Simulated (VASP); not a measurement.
# HfBe2 (P6/mmm) in VASP: single point with r2SCAN

Aim: the single point of HfBe2 with r2SCAN.

Program: VASP 6.6.1. These are calculated values, not measurements. Logs are shortened: lines on timing, memory, paths and dates and some standing lists are left out, and cuts for length are marked.

### 1 The cell of the first run

It takes space group P6/mmm (No. 191, hexagonal). The conventional cell has a = 3.780 Å, b = 3.780 Å, c = 3.170 Å, α = 90.00°, β = 90.00°, γ = 120.00°. Within 3.6 Å of Hf (site symmetry 6/mmm) lie 12 Be at 2.70 Å and 2 Hf at 3.17 Å. Be (site symmetry -6m2) has 3 Be at 2.18 Å and 6 Hf at 2.70 Å within 2.9 Å.

### 2 Single point, r2SCAN

Contents of POSCAR:

```
HfBe2
1.0
    3.7795013321      0.0000000000      0.0000000000
   -1.8897506660      3.2731441672      0.0000000000
    0.0000000000      0.0000000000      3.1699582000
Hf Be
1 2
Direct
    0.0000000000      0.0000000000      0.0000000000
    0.3333333333      0.6666666667      0.5000000000
    0.6666666667      0.3333333333      0.5000000000
```

Contents of INCAR.step1:

```
PREC = Accurate
ENCUT = 660
ISMEAR = -1
SIGMA = 0.08
LREAL = False
LASPH = True
NELM = 120
NBANDS = 14
GGA = PE
ALGO = Normal
EDIFF = 1E-5
LWAVE = True
LCHARG = False
GGA_COMPAT = False
```

Contents of INCAR.step2:

```
PREC = Accurate
ENCUT = 660
EDIFF = 1E-6
ISMEAR = -1
SIGMA = 0.08
LREAL = False
LASPH = True
NELM = 120
ALGO = Normal
ISIF = 2
LWAVE = False
LCHARG = False
METAGGA = R2SCAN
LMIXTAU = True
NBANDS = 14
ISTART = 1
GGA_COMPAT = False
```

Contents of KPOINTS:

```
Automatic mesh
0
Gamma
  11 11 12
```

Potentials or basis: VASP PAW PBE potentials, release 64 (Hf_pv, Be).

Run with:

```bash
cat potpaw_PBE.64/Hf_pv/POTCAR potpaw_PBE.64/Be/POTCAR > POTCAR
cp INCAR.step1 INCAR
mpirun -np 1 vasp_std > vasp.out
cp INCAR.step2 INCAR
mpirun -np 1 vasp_std > vasp.out
```

OUTCAR:

```text
PREC = Accurate
   ENCUT = 660
   EDIFF = 1E-6
   ISMEAR = -1
   LREAL = False
   LASPH = True
   NELM = 120
   ISIF = 2
   METAGGA = R2SCAN
   ISTART = 1

 ion  position               nearest neighbor table
   1  0.000  0.000  0.000-   2 2.70   3 2.70   2 2.70   3 2.70   2 2.70   2 2.70   3 2.70   3 2.70
                             3 2.70   3 2.70   2 2.70   2 2.70
   2  0.333  0.667  0.500-   3 2.18   3 2.18   3 2.18   1 2.70   1 2.70   1 2.70   1 2.70   1 2.70
                             1 2.70
   3  0.667  0.333  0.500-   2 2.18   2 2.18   2 2.18   1 2.70   1 2.70   1 2.70   1 2.70   1 2.70
                             1 2.70

  LATTYP: Found a hexagonal cell.
 ALAT       =     3.7795013321
 C/A-ratio  =     0.8387239272

  Lattice vectors:

 A1 = (   3.7795013321,   0.0000000000,   0.0000000000)
 A2 = (  -1.8897506660,   3.2731441672,   0.0000000000)
 A3 = (   0.0000000000,   0.0000000000,   3.1699582000)

Analysis of symmetry for initial positions (statically):
=====================================================================
 Subroutine PRICEL returns:
 Original cell was already a primitive cell.

 Routine SETGRP: Setting up the symmetry group for a
 hexagonal supercell.

 Subroutine GETGRP returns: Found 24 space group operations
 (whereof 24 operations were pure point group operations)
 out of a pool of 24 trial point group operations.

The static configuration has the point symmetry D_6h.

Analysis of symmetry for dynamics (positions and initial velocities):
=====================================================================
 Subroutine PRICEL returns:
 Original cell was already a primitive cell.

 Routine SETGRP: Setting up the symmetry group for a
 hexagonal supercell.

 Subroutine GETGRP returns: Found 24 space group operations
 (whereof 24 operations were pure point group operations)
 out of a pool of 24 trial point group operations.

The dynamic configuration has the point symmetry D_6h.

 Subroutine INISYM returns: Found 24 space group operations
 (whereof 24 operations are pure point group operations),
 and found     1 'primitive' translations

----------------------------------------------------------------------------------------

                                     Primitive cell

  volume of cell :      39.2151

  direct lattice vectors                    reciprocal lattice vectors
     3.779501332  0.000000000  0.000000000     0.264585169  0.152758319  0.000000000
    -1.889750666  3.273144167  0.000000000     0.000000000  0.305516637  0.000000000
     0.000000000  0.000000000  3.169958200     0.000000000  0.000000000  0.315461573

  length of vectors
     3.779501332  3.779501332  3.169958200     0.305516637  0.305516637  0.315461573

  position of ions in fractional coordinates (direct lattice)
     0.000000000  0.000000000  0.000000000
     0.333333333  0.666666667  0.500000000
     0.666666667  0.333333333  0.500000000

  ion indices of the primitive-cell ions
   primitive index   ion index
                 1           1
                 2           2
                 3           3

----------------------------------------------------------------------------------------

 KPOINTS: Automatic mesh

Automatic generation of k-mesh.
 Grid dimensions read from file:
 generate k-points for:   11   11   12

 Generating k-lattice:

  Cartesian coordinates                     Fractional coordinates (reciprocal lattice)
     0.024053197  0.013887120  0.000000000     0.090909091  0.000000000  0.000000000
     0.000000000  0.027774240  0.000000000     0.000000000  0.090909091  0.000000000
     0.000000000  0.000000000  0.026288464     0.000000000  0.000000000  0.083333333

  Length of vectors
     0.027774240  0.027774240  0.026288464

  Shift w.r.t. Gamma in fractional coordinates (k-lattice)
     0.000000000  0.000000000  0.000000000

 Subroutine IBZKPT returns following result:
 ===========================================

 Found    112 irreducible k-points:

 Following reciprocal coordinates:
            Coordinates               Weight
  0.000000  0.000000  0.000000      1.000000
  0.090909 -0.000000  0.000000      6.000000
  0.181818 -0.000000  0.000000      6.000000
  0.272727  0.000000  0.000000      6.000000
  0.363636  0.000000  0.000000      6.000000
  0.454545  0.000000  0.000000      6.000000
[... 16 lines left out ...]
  0.090909  0.090909  0.083333     12.000000
  0.181818  0.090909  0.083333     24.000000
 [... further k-points ...]
   k-points           NKPTS =    112   k-points in BZ     NKDIM =    112   number of bands    NBANDS=     14
   number of dos      NEDOS =    301   number of ions     NIONS =      3
   total plane-waves  NPLWV =  28672
   dimension x,y,z NGX =    32 NGY =   32 NGZ =   28
   dimension x,y,z NGXF=    64 NGYF=   64 NGZF=   56
   ions per type =               1   2
   NGX,Y,Z   is equivalent  to a cutoff of  14.08, 14.08, 14.68 a.u.
   NGXF,Y,Z  is equivalent  to a cutoff of  28.15, 28.15, 29.37 a.u.
 SYSTEM =  unknown system
   PREC   = accura    normal or accurate (medium, high low for compatibility)
   ISTART =      1    job   : 0-new  1-cont  2-samecut
   ICHARG =      0    charge: 1-file 2-atom 10-const
   ISPIN  =      1    spin polarized calculation?
   LNONCOLLINEAR =      F non collinear calculations
   LSORBIT =      F    spin-orbit coupling
   LASPH  =      T    aspherical Exc in radial PAW
   ENCUT  =  660.0 eV  48.51 Ry    6.96 a.u.   7.92  7.92  6.64*2*pi/ulx,y,z
   NELM   =    120;   NELMIN=  2; NELMDL=  0     # of ELM steps
   EDIFF  = 0.1E-05   stopping-criterion for ELM
   LREAL  =      F    real-space projection
   EDIFFG = 0.1E-04   stopping-criterion for IOM
   NSW    =      0    number of steps for IOM
   IBRION =     -1    ionic relax: 0-MD 1-quasi-New 2-CG
   NFREE  =      0    steps in history (QN), initial steepest desc. (CG)
   ISIF   =      2    stress and relaxation
   ISYM   =      2    0-nonsym 1-usesym 2-fastsym
   POTIM  = 0.5000    time-step for ionic-motion
   TEBEG  =    0.0;   TEEND  =   0.0 temperature during run
   PSTRESS=    0.0 pullay stress
   NELECT =      14.0000    total number of electrons
   NUPDOWN=      -1.0000    fix difference up-down
   EMIN   =  10.00;   EMAX   =-10.00  energy-range for DOS
   EFERMI =   0.00;   METHOD = LEGACY
   ISMEAR =    -1;   SIGMA  =   0.08  broadening in eV -4-tet -1-fermi 0-gaus
   EFERMI_NEDOS =   21; number of points for ismear=-14 and -15
   IALGO  =     38    algorithm
   IMIX   =      4    mixing-type and parameters
     AMIX     =   0.40;   BMIX     =  1.00
     AMIX_MAG =   1.60;   BMIX_MAG =  1.00
  volume/ion in A,a.u.               =      13.07        88.21
  Fermi-wavevector in a.u.,A,eV,Ry     =   1.161359  2.194650 18.350919  1.348754
  Thomas-Fermi vector in A             =   2.297932
   LORBIT       =      0    0 simple, 1 ext, 2 COOP (PROOUT), +10 PAW based schemes
   METAGGA = R2SCAN    functional components
   LHFCALC =     F    Hartree Fock is set to
   AEXX    =    0.0000 exact exchange contribution
   IVDW    =     0    specifies the selected vdW correction
   LEPSILON=     F    determine dielectric tensor
   LRPA    =     F    only Hartree local field effects (RPA)
 non-spin polarized calculation
  energy-cutoff  :      660.00
  volume of cell :       39.22
 maximum number of plane-waves:      1532
 NGX is ok and might be reduce to    32
   NGX = 15   NGY = 15   NGZ = 13

 number of electron      13.9999999 magnetization

 Free energy of the ion-electron system (eV)
  ---------------------------------------------------
  ext. energy  EPLUGINS =         0.00000000
  ---------------------------------------------------
  free energy    TOTEN  =       -54.43962492 eV

  energy without entropy =      -54.40980749  energy(sigma->0) =      -54.42471621

 E-fermi :   4.4867     XC(G=0): -11.6792

 val. band max:        4.4798221501   @ k =   0.2727   0.0000   0.5000
 cond. band min:       4.5098249123   @ k =   0.4545   0.0000   0.0000
 fundamental gap:      0.0300027622
 Fermi energy:         4.4866957178

 k-point     1 :       0.0000    0.0000    0.0000
  band No.  band energies     occupation
      1     -26.6008      2.00000
      2     -26.6008      2.00000
      3     -26.3106      2.00000
      4      -4.1491      2.00000
      5       3.4313      2.00000
      6       3.4313      2.00000
      7       4.0320      1.99322
      8       8.5434      0.00000
      9       9.3549      0.00000
     10       9.3549      0.00000
     11      10.3630      0.00000
     12      10.3630      0.00000
     13      10.8383      0.00000
     14      13.4037      0.00000

 k-point     2 :       0.0909   -0.0000    0.0000
  band No.  band energies     occupation
      1     -26.6109      2.00000
      2     -26.6034      2.00000
      3     -26.3095      2.00000
      4      -4.0157      2.00000
      5       3.1833      2.00000
      6       3.5098      1.99999
      7       4.0333      1.99311
      8       7.9517      0.00000
      9       9.3155      0.00000
     10       9.9103      0.00000
     11      10.0711      0.00000
     12      10.0947      0.00000
     13      11.2569      0.00000
     14      13.8546      0.00000

 k-point     3 :       0.1818   -0.0000    0.0000
  band No.  band energies     occupation
      1     -26.6376      2.00000
      2     -26.6101      2.00000
      3     -26.3066      2.00000
      4      -3.6268      2.00000
      5       2.5592      2.00000
      6       3.7270      1.99985
      7       4.0135      1.99462
      8       7.2508      0.00000
      9       9.1260      0.00000
     10       9.2126      0.00000
     11       9.5134      0.00000
     12      11.1841      0.00000
     13      12.3868      0.00000
     14      14.5755      0.00000
[... 324 lines left out ...]
 k-point    23 :       0.0909    0.0909    0.0833
  band No.  band energies     occupation
      1     -26.6252      2.00000
      2     -26.6052      2.00000
      3     -26.3393      2.00000
      4      -3.6272      2.00000
      5       2.8599      2.00000
      6       3.6217      1.99996
      7       4.0952      1.98513
      8       6.9295      0.00000
      9       8.0946      0.00000
     10       9.5833      0.00000
     11      10.7162      0.00000
     12      11.1036      0.00000
     13      12.0396      0.00000
     14      14.1620      0.00000

 k-point    24 :       0.1818    0.0909    0.0833
  band No.  band energies     occupation
      1     -26.6543      2.00000
      2     -26.6144      2.00000
      3     -26.3358      2.00000
      4      -3.1283      2.00000
      5       2.1982      2.00000
      6       3.4981      1.99999
      7       4.3363      1.73525
      8       6.4762      0.00000
      9       7.8385      0.00000
     10       9.2447      0.00000
     11      10.2750      0.00000
     12      11.7792      0.00000
     13      13.2707      0.00000
     14      14.4547      0.00000

 [... further k-points ...]

------------------------ aborting loop because EDIFF is reached ----------------------------------------

  FORCE on cell =-STRESS in cart. coord.  units (eV):
  Direction    XX          YY          ZZ          XY          YZ          ZX
  --------------------------------------------------------------------------------------
  -------------------------------------------------------------------------------------
  Total       -0.0781998     -0.0781998     -0.0963148     -0.0000000      0.0000000      0.0000000
  in kB       -3.1949415     -3.1949415     -3.9350507     -0.0000000      0.0000000      0.0000000
  external PRESSURE =      -3.4416446 kB  Pullay stress =       0.0000000 kB

 VOLUME and BASIS-vectors are now :
 -----------------------------------------------------------------------------
  energy-cutoff  :      660.00
  volume of cell :       39.22
      direct lattice vectors                 reciprocal lattice vectors
     3.779501332  0.000000000  0.000000000     0.264585169  0.152758319  0.000000000
    -1.889750666  3.273144167  0.000000000     0.000000000  0.305516637  0.000000000
     0.000000000  0.000000000  3.169958200     0.000000000  0.000000000  0.315461573

 POSITION                                       TOTAL-FORCE (eV/Angst)
 -----------------------------------------------------------------------------------
      0.00000      0.00000      0.00000        -0.000000      0.000000      0.000000
     -0.00000      2.18210      1.58498         0.000000     -0.000000      0.000000
      1.88975      1.09105      1.58498        -0.000000      0.000000     -0.000000
 -----------------------------------------------------------------------------------
    total drift:                                0.000000     -0.000000      0.000000

  FREE ENERGIE OF THE ION-ELECTRON SYSTEM (eV)
  ---------------------------------------------------
  free  energy   TOTEN  =       -54.4396249165 eV

  energy  without entropy=      -54.4098074941  energy(sigma->0) =      -54.42471621
```

It took 3.8 min on 1 thread of AMD EPYC 7R43 (Zen 3), shared host; peak memory 0.2 GiB.

Results:

- Free energy: -54.4396 eV
- Pressure: -0.3 GPa
- Band gap on the k mesh: zero (bands 7 and 8 overlap by 3.09 eV)

Caveat: the PAW data sets were made with another functional, which shifts forces and pressure a little; spin-orbit coupling is left out, which moves the levels of the heavy elements.

The gap in the log of VASP goes by the Fermi energy; the results here count the filled bands.